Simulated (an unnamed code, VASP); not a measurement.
## RbCaH3: VASP beside the unnamed code

Aim: how closely do two programs agree when they are given the same cell, functional and k mesh? The cell is taken from a series of runs on this material, whose earlier steps may have relaxed, scaled, displaced or heated it; both programs get it as it stands.

Method: plane waves, with VASP 6.6.1 beside it; LDA, in the unnamed code.

## Step 1: Starting point

Symmetry: Pm-3m, No. 221, cubic system. Conventional cell: a = 4.397 Å, b = 4.397 Å, c = 4.397 Å, α = 90.00°, β = 90.00°, γ = 90.00°. Nearest to Rb lie 12 H at 3.11 Å. Nearest to Ca lie 6 H at 2.20 Å. Nearest to H lie 2 Ca at 2.20 Å and 8 H at 3.11 Å and 4 Rb at 3.11 Å. Farther neighbours are not listed.

## Step 2: unnamed code: zone-centre phonons, LDA

Unnamed-code runs on norm-conserving files, of PseudoDojo where its log says so.

Second derivatives magnify differences that forces hide, and they need a tight electronic threshold.

input.yaml

```yaml
crystal:
  lattice:
    - [4.396990175, 0.0, 0.0]
    - [0.0, 4.396990175, 0.0]
    - [0.0, 0.0, 4.396990175]
  atoms:
    - { symbol: Rb, position: [0.0, 0.0, 0.0] }
    - { symbol: Ca, position: [0.5, 0.5, 0.5] }
    - { symbol: H, position: [0.0, 0.5, 0.5] }
    - { symbol: H, position: [0.5, 0.0, 0.5] }
    - { symbol: H, position: [0.5, 0.5, 0.0] }
kpoints:
  mp_grid: { grid: [4, 4, 4] }
hamiltonian:
  xc: lda
  pseudopotentials: { kind: nc, accuracy: standard }
scf:
  occupations: { method: fixed }
output:
  eigenvalues: true
basis:
  ecutwfc: 1006.821
phonons:
  method: dfpt
  dielectric: true
  rigid_motions: translations
  raman: true
```

Command:

```bash
> dft run input.yaml --threads 2 --pin off --max-ram 4096MiB --backend cpu --events-out ev --progress --plain --runs-dir out
```

Output:

```text
Warning: basis.ecutwfc = 1006.821 eV is below the records' recommended 1006.821291 eV, and the density's cutoff is lower with it unless basis.ecutrho_ratio is high enough to keep the records' density cutoff: compare with a run at a higher cutoff
Engine: dft, x86_64-unknown-linux-gnu
Pseudopotentials: kind: nc
Pseudopotential: Rb, nc, valence charge 9, recommended cutoff 571.439111 eV (normal), Rb.nc.paw (PseudoDojo's, or run here from an input of PseudoDojo's; its table is named by hamiltonian.pseudopotentials.accuracy)
Pseudopotential: Ca, nc, valence charge 10, recommended cutoff 979.609905 eV (normal), Ca.nc.paw (PseudoDojo's, or run here from an input of PseudoDojo's; its table is named by hamiltonian.pseudopotentials.accuracy)
Pseudopotential: H, nc, valence charge 1, recommended cutoff 1006.821291 eV (normal), H.nc.paw (PseudoDojo's, or run here from an input of PseudoDojo's; its table is named by hamiltonian.pseudopotentials.accuracy)
Functional definition: SPW92
  exchange = slater_x
  correlation = pw_c
Crystal: 5 atoms, lattice volume = 85.009 Å³
Basis set: ecut = 1006.821 eV, 6187 PW (Γ), exchange–correlation on 96×96×96 points (8 copies of the dense FFT grid, shifted against one another)
Bands: 16, of which v1, the nominal top of the filled ones, is band 11 counted from 1 (10 counted from 0)
Symmetry: 48 space group operations
k-points: 30 of 64 (irreducible under 2 space group operations, time reversal used)
Non-local potential: Rb, projectors of the file, l = 0: 2, l = 1: 2, l = 2: 2
Non-local potential: Ca, projectors of the file, l = 0: 2, l = 1: 2, l = 2: 2
Non-local potential: H, projectors of the file, l = 0: 2, l = 1: 1
Initial density: superposition of atomic densities (chi_scale 0.1, normalization cell, long waves kept (reshape's long-wave potential 0.00 eV rms))
Initial wavefunctions: pseudopotential atomic-orbital guess
Functional: x = slater, c = lda
SCF iter   1: F=—  HF=-1840.145268 eV  |F-HF|=—  |Δ(HF+E_count)|=         —  Δρ=5.44e-2  dr2=3.00e0  ethr=3.10e-3  ⟨swp⟩=6.6  Hψ=2849  notcnv=0  defer=74
preconditioner: auto → Resta (q_TF=auto, 2.178 Å⁻¹)  ε∞=2.8  [insulator: Δε(μ)=3.867 eV  Ē_g=10.275 eV  n_scr=18 (ndim 8)  ℏωp=14.0 eV  f_vac=0.000  ε∞_Penn≈2.8]
SCF iter   2: F=—  HF=-1839.249922 eV  |F-HF|=—  |Δ(HF+E_count)|=   8.95e-1  Δρ=2.26e-2  dr2=6.45e-1  ethr=3.10e-3  ⟨swp⟩=2.4  Hψ=908  notcnv=0  defer=78
SCF iter   3: F=—  HF=-1839.018878 eV  |F-HF|=—  |Δ(HF+E_count)|=   2.31e-1  Δρ=3.90e-3  dr2=1.10e-2  ethr=2.93e-3  ⟨swp⟩=3.1  Hψ=964  notcnv=0  defer=68
SCF iter   4: F=—  HF=-1839.018206 eV  |F-HF|=—  |Δ(HF+E_count)|=   6.72e-4  Δρ=8.77e-4  dr2=6.68e-4  ethr=4.99e-5  ⟨swp⟩=3.9  Hψ=982  notcnv=0  defer=82
SCF iter   5: F=—  HF=-1839.018007 eV  |F-HF|=—  |Δ(HF+E_count)|=   1.99e-4  Δρ=1.77e-4  dr2=2.21e-5  ethr=3.04e-6  ⟨swp⟩=3.9  Hψ=952  notcnv=0  defer=80
SCF iter   6: F=—  HF=-1839.018011 eV  |F-HF|=—  |Δ(HF+E_count)|=   4.36e-6  Δρ=3.70e-5  dr2=8.77e-7  ethr=1.00e-7  ⟨swp⟩=2.9  Hψ=797  notcnv=0  defer=76
SCF iter   7: F=—  HF=-1839.017980 eV  |F-HF|=—  |Δ(HF+E_count)|=   3.07e-5  Δρ=5.56e-6  dr2=1.96e-8  ethr=3.99e-9  ⟨swp⟩=2.2  Hψ=676  notcnv=0  defer=76
SCF iter   8: F=—  HF=-1839.017980 eV  |F-HF|=—  |Δ(HF+E_count)|=   1.14e-8  Δρ=6.78e-7  dr2=2.42e-10  ethr=8.89e-11  ⟨swp⟩=2.5  Hψ=721  notcnv=0  defer=76
SCF iter   9: F=-1839.017980 eV  HF=-1839.017980 eV  |F-HF|=1.59e-12  |Δ(HF+E_count)|=  3.04e-10  Δρ=6.73e-8  dr2=2.87e-12  ethr=1.00e-12  ⟨swp⟩=19.1  Hψ=4993  notcnv=0
SCF 1 converged in 9 iterations: F = -1839.017980 eV  dr2 = 2.87e-12
DFPT response loops at Γ: preconditioner auto → none (the input reference at scf.mixing.eps_inf says where Resta's filter doesn't serve); β = 0.50; Broyden in place of MSR1
── the response to a field inside a basis, on 8×8×8 k-points: an SCF that follows is theirs, and a resumed run solves both again ──
Bands: 12, of which v1, the nominal top of the filled ones, is band 11 counted from 1 (10 counted from 0)
k-points: 20 of 512
Initial density: handed on by an earlier stage of this run
Initial wavefunctions: pseudopotential atomic-orbital guess (no wavefunctions were taken with the density)
Eigensolver: Dense (20 Hₖ)
SCF iter   1: F=—  HF=-1839.015407 eV  |F-HF|=—  |Δ(HF+E_count)|=         —  Δρ=8.68e-5  dr2=9.25e-7  ethr=1.00e-1
preconditioner: auto → Resta (q_TF=auto, 2.178 Å⁻¹)  ε∞=3.3  [insulator: Δε(μ)=3.049 eV  Ē_g=9.266 eV  n_scr=18 (ndim 8)  ℏωp=14.0 eV  f_vac=0.000  ε∞_Penn≈3.3]
SCF iter   2: F=—  HF=-1839.015408 eV  |F-HF|=—  |Δ(HF+E_count)|=   1.01e-6  Δρ=4.53e-5  dr2=2.79e-7  ethr=4.21e-9
SCF iter   3: F=—  HF=-1839.015408 eV  |F-HF|=—  |Δ(HF+E_count)|=   4.10e-7  Δρ=1.88e-6  dr2=1.56e-9  ethr=1.27e-9
SCF iter   4: F=-1839.015408 eV  HF=-1839.015408 eV  |F-HF|=1.55e-11  |Δ(HF+E_count)|=  7.77e-10  Δρ=2.94e-7  dr2=2.68e-11  ethr=7.11e-12
SCF 1 converged in 4 iterations: F = -1839.015408 eV  dr2 = 2.68e-11
DFPT response loops at Γ: mixed as the last ones told, above
DFPT response loops at Γ: mixed as the last ones told, above
WARN: field response: ε∞ stands inside a basis, on 8×8×8 points; the force constants stand on the 4×4×4 k-mesh, whose period is 13.37 times the interband length at k = (0.0000, -0.5000, -0.5000), direct gap 2.829 eV, under 14: take them and everything formed from them as unconverged, and compare with a denser kpoints.mp_grid
SCF converged after 9 iterations
Free energy (F): -1839.017980 eV
Harris-Foulkes:  -1839.017980 eV  (|F-HF|=1.59e-12)
Internal energy: -1839.017980 eV  (E = F + TS)
E sigma→0 (E₀):  -1839.017980 eV
Fermi energy:    2.661809 eV
--- Per-component energies (eV) ---
  E_band       = -244.345931
  E_kinetic    = 603.818259
  E_local      = -1301.292707  (includes V_loc(G=0)·N_el)
  E_nonlocal   = 46.173736
  E_hartree    = 387.485945
  E_xc         = -417.336757
  E_vxc        = -368.017135  (∫ρ·V_xc dr)
  E_ewald      = -1157.866456
  E_smearing   = -0.000000  (= −TS)
  E_closure    = -0.000000  (closes the sum)
  Σ components = -1839.017980   (vs F -1839.017980, Δ=0.00e0)
--- Band table (eV; the first three rows and the last of 30) ---
  k-point 0: bands = [... 7 lower, -6.6156, -0.4277, 2.0592, 2.0592, 8.6914, 8.6914, 8.6914, 10.0590, ... 1 higher]
  k-point 1: bands = [... 7 lower, -6.6073, 0.1313, 2.1311, 2.1961, 8.4111, 8.4111, 8.8564, 8.8651, ... 1 higher]
  k-point 2: bands = [... 7 lower, -6.5990, 1.0323, 1.8045, 2.3487, 8.1943, 8.1943, 8.2731, 8.9295, ... 1 higher]
  k-point 29: bands = [... 7 lower, -6.7905, 2.3619, 2.3619, 2.3619, 6.9510, 6.9510, 6.9510, 8.5837, ... 1 higher]
--- Phonons (Γ-DFPT): 4 representative perturbations + reference, on 30 of 64 k-points (Σ response iterations 12) ---
  k mesh reduced under 2 symmetry operations, with k and −k counted as one. Each operation leaves every solved perturbation unchanged. A smaller set is not considered because the run solves the response to a homogeneous field
  ASR residual: 1.294e-4 → 0.000e0 eV/Å²; symmetrization residual: 6.765e-7 eV/Å²
  ASR residual per site (eV/Å²): 3.64e-6 1.29e-4 1.61e-5 1.61e-5 1.61e-5
  Γ frequencies (cm⁻¹): 0.00 0.00 0.00 108.24 108.24 108.24 347.96 347.96 347.96 404.56 404.56 404.56 1207.04 1207.04 1207.04
  ε∞ (high-frequency dielectric tensor):
        3.454347     0.000000     0.000000
        0.000000     3.454347     0.000000
        0.000000     0.000000     3.454347
  ε⁰ (static dielectric tensor: ions relaxed, cell fixed):
       11.935517    -0.000000     0.000000
       -0.000000    11.935517    -0.000000
        0.000000    -0.000000    11.935517
  ε⁰ − ε∞ (ionic part):
        8.481170    -0.000000     0.000000
       -0.000000     8.481170    -0.000000
        0.000000    -0.000000     8.481170
  softest optical mode at Γ: 108.24 cm⁻¹; the repairs (sum rule, projections) moved no ω² at Γ by more than (2.66 cm⁻¹)²
  Born effective charges Z* (e; rows j = field, columns β = displacement):
    site 0:
         1.08837    0.00000   -0.00000
        -0.00000    1.08837    0.00000
        -0.00000    0.00000    1.08837
    site 1:
         1.73805    0.00000   -0.00000
        -0.00000    1.73805    0.00000
         0.00000    0.00000    1.73805
    site 2:
        -1.06906   -0.00000   -0.00000
         0.00000   -0.87868    0.00000
         0.00000    0.00000   -0.87868
    site 3:
        -0.87868    0.00000    0.00000
         0.00000   -1.06906    0.00000
         0.00000    0.00000   -0.87868
    site 4:
        -0.87868   -0.00000   -0.00000
         0.00000   -0.87868    0.00000
         0.00000    0.00000   -1.06906
  Z* charge neutrality: 1.186e-4 e pre-enforcement
  solved inside a basis spanned on kpoints, on 8×8×8 k-points: ε∞ is read to err by 8.0e-3, Z* by 1.0e-2 e (field_mesh: kpoints solves on kpoints); Z* is corrected for what the basis lacks
  Raman tensors (in the event stream and the table raman_tensors.tsv): an entry may err by 3.4e-3 Å², one of the second-order susceptibility by 2.2e-19 pm/V (basis, points and sum rule); their sum over the sites missed zero by 1.465e-20 Å² ahead of its enforcement
  optical modes at Γ without the LO–TO term, one row a degenerate level:
      ω (cm⁻¹)  modes    IR ((D/Å)²/amu)  static Raman (Å⁴/amu)  depolarisation
        108.24      3             2.9310                 0.0000               —
        347.96      3             0.0000                 0.0000               —
        404.56      3           117.0937                 0.0000               —
       1207.04      3            70.6523                 0.0000               —
  optical modes at Γ + LO–TO along q̂ = [1.0000, 0.0000, 0.0000]:
      ω (cm⁻¹)  modes    IR ((D/Å)²/amu)  static Raman (Å⁴/amu)  depolarisation
        108.24      2             1.9540                 0.0000               —
        118.62      1             0.1065                 0.0000               —
        347.96      3             0.0000                 0.0000               —
        404.56      2            78.0624                 0.0000               —
        641.16      1            28.4946                 0.0000               —
       1207.04      2            47.1016                 0.0000               —
       1291.82      1            34.9578                 0.0000               —
  optical modes at Γ + LO–TO along q̂ = [0.0000, 1.0000, 0.0000]:
      ω (cm⁻¹)  modes    IR ((D/Å)²/amu)  static Raman (Å⁴/amu)  depolarisation
        108.24      2             1.9540                 0.0000               —
        118.62      1             0.1065                 0.0000               —
        347.96      3             0.0000                 0.0000               —
        404.56      2            78.0624                 0.0000               —
        641.16      1            28.4946                 0.0000               —
       1207.04      2            47.1016                 0.0000               —
       1291.82      1            34.9578                 0.0000               —
  optical modes at Γ + LO–TO along q̂ = [0.0000, 0.0000, 1.0000]:
      ω (cm⁻¹)  modes    IR ((D/Å)²/amu)  static Raman (Å⁴/amu)  depolarisation
        108.24      2             1.9540                 0.0000               —
        118.62      1             0.1065                 0.0000               —
        347.96      3             0.0000                 0.0000               —
        404.56      2            78.0624                 0.0000               —
        641.16      1            28.4946                 0.0000               —
       1207.04      2            47.1016                 0.0000               —
       1291.82      1            34.9578                 0.0000               —
```

Run time: 2.1 min. Hardware: 2 threads of Intel Xeon Platinum 8488C (Sapphire Rapids), shared host; peak memory 1.1 GiB.

The column dr2 measures how far the density is from self-consistency, as an energy; F and HF (Harris–Foulkes) agree once it is small.

(Continued in part 2 of 3.)

[Lines on the potential files, build, host, timing and source positions are cut from VASP's logs without a mark.]

[Logs are printed without paths, hosts, clocks, repeated set-up lines and the standing remarks that a program may print on its own settings, such as how far it seeks lower states.]

[Hosts, paths, dates, database ids (printed as entryN), source tags and the programs' standing remarks are cut or masked in the printed files.]

[VASP runs that did not converge can be left out without a line of their own.]
